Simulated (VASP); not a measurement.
# CaGaSiH: interstitial H from one void to a neighbouring one

How hard is this move in CaGaSiH: interstitial H from one void to a neighbouring one? Both ends are relaxed first, then a band of images between them. The start is a cell from a database of measured crystal structures.

Main program and level: VASP 6.6.1; PBEsol; plane waves and PAW (Ga, Ca_pv, Si, H).

## (1) The host crystal

The structure is trigonal, space group P3m1 (No. 156). Conventional cell: a = 4.091 Å, b = 4.091 Å, c = 4.763 Å, α = 90.00°, β = 90.00°, γ = 120.00°. Nearest to Ga lie 1 H at 1.75 Å and 3 Si at 2.43 Å. Nearest to Ca lie 3 H at 2.39 Å and 3 Si at 3.14 Å and 3 Ga at 3.17 Å. Si has 3 Ga at 2.43 Å and 3 Ca at 3.14 Å nearest. H has 1 Ga at 1.75 Å and 3 Ca at 2.39 Å nearest. Farther neighbours are not listed.

As a file:

```cif
data_structure
_symmetry_space_group_name_H-M 'P3m1'
_symmetry_Int_Tables_number 156
_cell_length_a 4.0911
_cell_length_b 4.0911
_cell_length_c 4.7628
_cell_angle_alpha 90.000
_cell_angle_beta 90.000
_cell_angle_gamma 120.000
_cell_volume 69.04
loop_
_atom_site_label
_atom_site_type_symbol
_atom_site_symmetry_multiplicity
_atom_site_Wyckoff_symbol
_atom_site_fract_x
_atom_site_fract_y
_atom_site_fract_z
_atom_site_occupancy
Ga1 Ga 1 a 0.00000 0.00000 0.55680 1
Ca1 Ca 1 b 0.33333 0.66667 0.00000 1
Si1 Si 1 c 0.66667 0.33333 0.43370 1
H1 H 1 a 0.00000 0.00000 0.92500 1
```

## (2) Relax the host

First cell and atoms are relaxed at a raised cutoff, so that later runs start from this functional's own cell.

INCAR reads:

```
SYSTEM = CaGaSiH
PREC = Accurate
ENCUT = 350
EDIFF = 1E-06
NELM = 120
ISMEAR = 0
SIGMA = 0.1
LREAL = .FALSE.
ALGO = Normal
GGA = PS
NBANDS = 14
LORBIT = 11
LWAVE = .FALSE.
LCHARG = .FALSE.
KPAR = 3
IBRION = 2
NSW = 40
ISIF = 3
EDIFFG = -0.02
POTIM = 0.4
```

POSCAR reads:

```
CaGaSiH
1.0
    4.0911000000      0.0000000000      0.0000000000
   -2.0455500000      3.5429965294      0.0000000000
    0.0000000000      0.0000000000      4.7628000000
Ga Ca Si H
1 1 1 1
Direct
    0.0000000000      0.0000000000      0.5568000000
    0.3333333333      0.6666666667      0.0000000000
    0.6666666667      0.3333333333      0.4337000000
    0.0000000000      0.0000000000      0.9250000000
```

KPOINTS reads:

```
Automatic mesh
0
Gamma
5 5 4
0 0 0
```

PAW data sets: Ga, Ca_pv, Si and H (PBE family, release 64).

Launch:

```bash
$ mpirun -np 3 vasp_std
```

The program printed:

```text
[banner, memory and clock lines left out]
running    3 mpi-ranks, on    1 nodes
 distrk:  each k-point on    1 cores,    3 groups
 distr:  one band on    1 cores,    1 groups

 POSCAR found type information on POSCAR GaCaSiH
 POSCAR found :  4 types and       4 ions
|                                                                             |
|               ----> ADVICE to this user running VASP <----                  |
|                                                                             |
|     You enforced a specific xc type in the INCAR file but a different       |
|     [... a line on the potential file left out ...]
|     I HOPE YOU KNOW WHAT YOU ARE DOING!                                     |
|                                                                             |

 LDA part: xc-table for (Slater+PW92), standard interpolation
 POSCAR, INCAR and KPOINTS ok, starting setup
 FFT: planning ... GRIDC
 FFT: planning ... GRID_SOFT
 FFT: planning ... GRID
 WAVECAR not read
 entering main loop
       N       E                     dE             d eps       ncg     rms          rms(c)
DAV:   1     0.661312808082E+02    0.66131E+02   -0.48582E+03   518   0.109E+03
DAV:   2    -0.956107393532E+01   -0.75692E+02   -0.71654E+02   494   0.279E+02
DAV:   3    -0.161646668797E+02   -0.66036E+01   -0.63563E+01   644   0.666E+01
DAV:   4    -0.163983073945E+02   -0.23364E+00   -0.23256E+00   616   0.127E+01
DAV:   5    -0.164115927381E+02   -0.13285E-01   -0.13284E-01   758   0.293E+00    0.532E+00
DAV:   6    -0.161393081204E+02    0.27228E+00   -0.24731E-01   780   0.343E+00    0.307E+00
DAV:   7    -0.160616759720E+02    0.77632E-01   -0.23788E-01   686   0.293E+00    0.534E-01
DAV:   8    -0.160620385708E+02   -0.36260E-03   -0.31456E-02   590   0.167E+00    0.196E-01
DAV:   9    -0.160621072484E+02   -0.68678E-04   -0.10551E-03   684   0.247E-01    0.924E-02
DAV:  10    -0.160621358047E+02   -0.28556E-04   -0.15092E-04   724   0.115E-01    0.367E-02
DAV:  11    -0.160621398282E+02   -0.40235E-05   -0.17261E-05   722   0.398E-02    0.514E-03
DAV:  12    -0.160621397335E+02    0.94662E-07   -0.19579E-06   504   0.105E-02
   1 F= -.16062140E+02 E0= -.16062047E+02  d E =-.160621E+02
 curvature:   0.00 expect dE= 0.000E+00 dE for cont linesearch  0.000E+00
 trial: gam= 0.00000 g(F)=  0.153E-02 g(S)=  0.153E-01 ort = 0.000E+00 (trialstep = 0.100E+01)
 search vector abs. value=  0.168E-01
 bond charge predicted
       N       E                     dE             d eps       ncg     rms          rms(c)
DAV:   1    -0.160888969208E+02   -0.26757E-01   -0.54596E-01   524   0.127E+01    0.657E-01
DAV:   2    -0.160781003946E+02    0.10797E-01   -0.25588E-02   688   0.249E+00    0.350E-01
DAV:   3    -0.160737655357E+02    0.43349E-02   -0.10137E-02   604   0.166E+00    0.439E-02
DAV:   4    -0.160737349305E+02    0.30605E-04   -0.57161E-04   596   0.263E-01    0.369E-02
DAV:   5    -0.160737180803E+02    0.16850E-04   -0.75280E-05   688   0.966E-02    0.103E-02
DAV:   6    -0.160737180522E+02    0.28165E-07   -0.85868E-06   630   0.255E-02
   2 F= -.16073718E+02 E0= -.16073573E+02  d E =-.115783E-01
[... from here on, the cycles between the ionic steps are left out ...]
   3 F= -.16075378E+02 E0= -.16075199E+02  d E =-.132382E-01
   4 F= -.16079869E+02 E0= -.16079574E+02  d E =-.449074E-02
   5 F= -.16086477E+02 E0= -.16085689E+02  d E =-.110986E-01
   6 F= -.16086619E+02 E0= -.16085746E+02  d E =-.112410E-01
   7 F= -.16087183E+02 E0= -.16086344E+02  d E =-.564233E-03
   8 F= -.16087428E+02 E0= -.16086632E+02  d E =-.808630E-03
   9 F= -.16087726E+02 E0= -.16086978E+02  d E =-.298680E-03
 trial-energy change:   -0.000299  1 .order   -0.000300   -0.000532   -0.000069
 step:   1.9345(harm=  1.9345)  dis= 0.00440  next Energy=   -16.087733 (dE=-0.306E-03)
 bond charge predicted
       N       E                     dE             d eps       ncg     rms          rms(c)
DAV:   1    -0.160877226000E+02    0.38019E-05   -0.91543E-04   714   0.530E-01    0.127E-02
DAV:   2    -0.160877322058E+02   -0.96058E-05   -0.13771E-04   512   0.982E-02    0.634E-03
DAV:   3    -0.160877313705E+02    0.83529E-06   -0.86498E-06   768   0.337E-02
  10 F= -.16087731E+02 E0= -.16086990E+02  d E =-.303803E-03
 curvature:  -2.00 expect dE=-0.597E-04 dE for cont linesearch -0.122E-08
 trial: gam= 0.05994 g(F)=  0.249E-04 g(S)=  0.489E-05 ort =-0.632E-06 (trialstep = 0.173E+01)
 search vector abs. value=  0.320E-04
 reached required accuracy - stopping structural energy minimisation
```

Elapsed: 27 s, on 3 MPI ranks of AMD EPYC 9R14 (Zen 4), shared host; peak memory 0.44 GiB; 69 s of CPU time.

The logs omit lines about the potential files and the build; timing stands in the text.

From OUTCAR (step 2):

```text
ion  position               nearest neighbor table
   1  0.000  0.000  0.557-   4 1.75   3 2.43   3 2.43   3 2.43   2 3.17   2 3.17   2 3.17   2 3.55
                             2 3.55   2 3.55
   2  0.333  0.667  0.000-   4 2.39   4 2.39   4 2.39   3 3.14   3 3.14   3 3.14   1 3.17   1 3.17
                             1 3.17   1 3.55   1 3.55   1 3.55   3 3.59   3 3.59   3 3.59
   3  0.667  0.333  0.434-   1 2.43   1 2.43   1 2.43   2 3.14   2 3.14   2 3.14   2 3.59   2 3.59
                             2 3.59
   4  0.000  0.000  0.925-   1 1.75   2 2.39   2 2.39   2 2.39

  LATTYP: Found a hexagonal cell.
 ALAT       =     4.0911000000
 C/A-ratio  =     1.1641856713

 Subroutine GETGRP returns: Found  6 space group operations
 (whereof  6 operations were pure point group operations)

The static configuration has the point symmetry C_3v.

 Found     17 irreducible k-points:

   k-points           NKPTS =     17   k-points in BZ     NKDIM =     17   number of bands    NBANDS=     14

   dimension x,y,z NGX =    28 NGY =   28 NGZ =   30
   dimension x,y,z NGXF=    56 NGYF=   56 NGZF=   60

   ENCUT  =  350.0 eV  25.72 Ry    5.07 a.u.   6.24  6.24  7.27*2*pi/ulx,y,z

   NELECT =      16.0000    total number of electrons

 k-points in reciprocal lattice and weights: Automatic mesh
   0.00000000  0.00000000  0.00000000       0.010
   0.20000000  0.00000000  0.00000000       0.060
   0.40000000  0.00000000  0.00000000       0.060
   0.20000000  0.20000000  0.00000000       0.060
   0.40000000  0.20000000  0.00000000       0.060
   0.00000000  0.00000000  0.25000000       0.020
   0.20000000  0.00000000  0.25000000       0.060
   0.00000000  0.20000000  0.25000000       0.060
   0.40000000  0.00000000  0.25000000       0.060
[...]
0.20000000  0.20000000  0.50000000       0.060
   0.40000000  0.20000000  0.50000000       0.060

 average (electrostatic) potential at core
       1 -12.7558       2 -46.3156       3 -84.3773       4 -31.8257

 E-fermi :   4.6807

 k-point     1 :       0.0000    0.0000    0.0000
  band No.  band energies     occupation
    ...
      4      -6.3767      2.00000
      5      -0.0265      2.00000
      6       2.2823      2.00000
      7       3.4832      2.00000
      8       3.4832      2.00000
      9       5.4212      0.00000
     10       7.2818      0.00000
     11       7.2818      0.00000
     12       8.0424      0.00000
     13       8.0424      0.00000
    ...

 k-point     2 :       0.2000    0.0000    0.0000
  band No.  band energies     occupation
    ...
      4      -5.9172      2.00000
      5      -0.4516      2.00000
      6       1.8377      2.00000
      7       2.5719      2.00000
      8       2.9969      2.00000
      9       5.5341      0.00000
     10       7.3726      0.00000
     11       7.4069      0.00000
     12       7.6043      0.00000
     13       7.9912      0.00000
    ...

 k-point     3 :       0.4000    0.0000    0.0000
  band No.  band energies     occupation
    ...
      4      -4.6659      2.00000
      5      -2.2873      2.00000
      6       1.2401      2.00000
      7       2.4155      2.00000
      8       3.2127      2.00000
      9       4.8004      0.09072
     10       6.2020      0.00000
     11       7.0781      0.00000
     12       7.1906      0.00000
     13       8.6133      0.00000
    ...

  Total       -0.0101230     -0.0101230     -0.0173849      0.0000000      0.0000000      0.0000000
  in kB       -0.2456199     -0.2456199     -0.4218213      0.0000000      0.0000000      0.0000000
  external PRESSURE =      -0.3043537 kB  Pullay stress =       0.0000000 kB

  energy-cutoff  :      350.00
  volume of cell :       66.03
      direct lattice vectors                 reciprocal lattice vectors
     4.078892760  0.000000000  0.000000000     0.245164573  0.141545832 -0.000000000
    -2.039446380  3.532424749  0.000000000    -0.000000000  0.283091664 -0.000000000
    -0.000000000  0.000000000  4.582885508     0.000000000 -0.000000000  0.218203138

 POSITION                                       TOTAL-FORCE (eV/Angst)
 -----------------------------------------------------------------------------------
      0.00000      0.00000      2.52794        -0.000000      0.000000      0.017931
     -0.00000      2.35495      4.55443         0.000000     -0.000000     -0.006296
      2.03945      1.17747      1.97273        -0.000000      0.000000      0.004561
     -2.03945      3.53242      4.30630        -0.000000     -0.000000     -0.016197
 -----------------------------------------------------------------------------------
    total drift:                               -0.000001      0.000000      0.000836

  FREE ENERGIE OF THE ION-ELECTRON SYSTEM (eV)
  ---------------------------------------------------
  free  energy   TOTEN  =       -16.0877313705 eV

  energy  without entropy=      -16.0862490199  energy(sigma->0) =      -16.08699020

 reached required accuracy - stopping structural energy minimisation

 total charge
# of ion       s       p       d       tot
------------------------------------------
    1        1.108   1.382   0.140   2.630
    2        0.179   6.154   0.560   6.893
    3        0.755   0.937   0.000   1.692
    4        0.521   0.008   0.000   0.528
--------------------------------------------------
tot          2.563   8.481   0.700  11.744

[... 3 further parts left out ...]
```

CONTCAR:

```
CaGaSiH
   1.00000000000000
     4.0788927599390217    0.0000000000000000    0.0000000000000000
    -2.0394463799695108    3.5324247493973160    0.0000000000000000
    -0.0000000000000000    0.0000000000000000    4.5828855084870694
  Ga              Ca              Si              H
     1     1     1     1
Direct
     0.0000000000000000    0.0000000000000000    0.5516052743633485
     0.3333333332999970    0.6666666667000030    0.9937898723547789
     0.6666666667000030    0.3333333332999970    0.4304568033765576
     0.0000000000000000    1.0000000000000000    0.9396480499053166
```

The gap is read on the k-mesh alone, so it is an upper bound where the band edges lie off the mesh. The gap is under twice the smearing width, so the edge states are partly filled and the run can't tell a small gap from a semimetal. The PAW data sets were made with PBE, which is usual practice but a small mismatch for other functionals. The data set Ga keeps the semicore shell frozen, which is cheaper and a little less accurate. The run keeps the 6 symmetry operations of its start, so it cannot find a distortion of lower symmetry.

Relaxation path:

```
step  energy less that of the first step (eV)  largest force (eV/Å)  pressure (GPa)  volume (Å³)
   1                                   0.0000                0.1603           -1.67        69.04
   2                                  -0.0116                0.1761           -0.42        67.61
   3                                  -0.0132                0.1847            0.24        66.91
   4                                  -0.0177                0.1508            0.16        66.75
   5                                  -0.0243                0.0662           -0.05        66.26
   6                                  -0.0245                0.0696           -0.07        66.18
   7                                  -0.0250                0.0553            0.04        66.04
   8                                  -0.0253                0.0363            0.20        65.86
   9                                  -0.0256                0.0202            0.00        66.01
  10                                  -0.0256                0.0179           -0.03        66.03
```

| conventional cell, symmetrised | before | after | change |
| --- | --- | --- | --- |
| a (Å) | 4.091 | 4.079 | -0.3 % |
| b (Å) | 4.091 | 4.079 | -0.3 % |
| c (Å) | 4.763 | 4.583 | -3.8 % |
| volume (Å³/atom) | 17.26 | 16.51 | -4.4 % |

The atoms that moved most (Å, as changes of fractional coordinates times the final cell):

```csv
atom,dx,dy,dz,length
H4,0.000,0.000,0.067,0.067
Ca2,0.000,0.000,-0.028,0.028
Ga1,0.000,0.000,-0.024,0.024
Si3,0.000,0.000,-0.015,0.015
```

The relaxed structure:

```xyz
4
Lattice="4.0789 0.0000 0.0000 -2.0394 3.5324 0.0000 0.0000 0.0000 4.5829" Properties=species:S:1:pos:R:3 pbc="T T T"
Ga    0.0000    0.0000    2.5279
Ca    0.0000    2.3549   -0.0285
Si    2.0394    1.1775    1.9727
H     0.0000    0.0000    4.3063
```

A gap read on the k-mesh alone can miss the band edges.

Numbers from this step:

| Item | Value |
| --- | --- |
| electronic cycles | 61 |
| electrons | 16 |
| free energy (TOTEN) | -16.09 eV |
| energy at zero smearing | -16.09 eV |
| Fermi energy | 4.681 eV |
| labelled metallic, from the levels on this mesh | no |
| gap on the k-mesh | 0.1536 eV |
| least direct gap on the k-mesh | 1.101 eV |

The run ended after 10 ionic steps, 0.026 eV below its first step, once forces and stress met EDIFFG = -0.02.

(Part 1 of 4 ends here.)

[Lines on the potential files, build, host, timing and source positions are cut from VASP's logs without a mark.]

[Logs are printed without paths, hosts, clocks, repeated set-up lines and the standing remarks that a program may print on its own settings, such as how far it seeks lower states.]

[Hosts, paths, dates, database ids (printed as entryN), source tags and the programs' standing remarks are cut or masked in the printed files.]

[Runs that stopped without an error message from VASP are left out.]
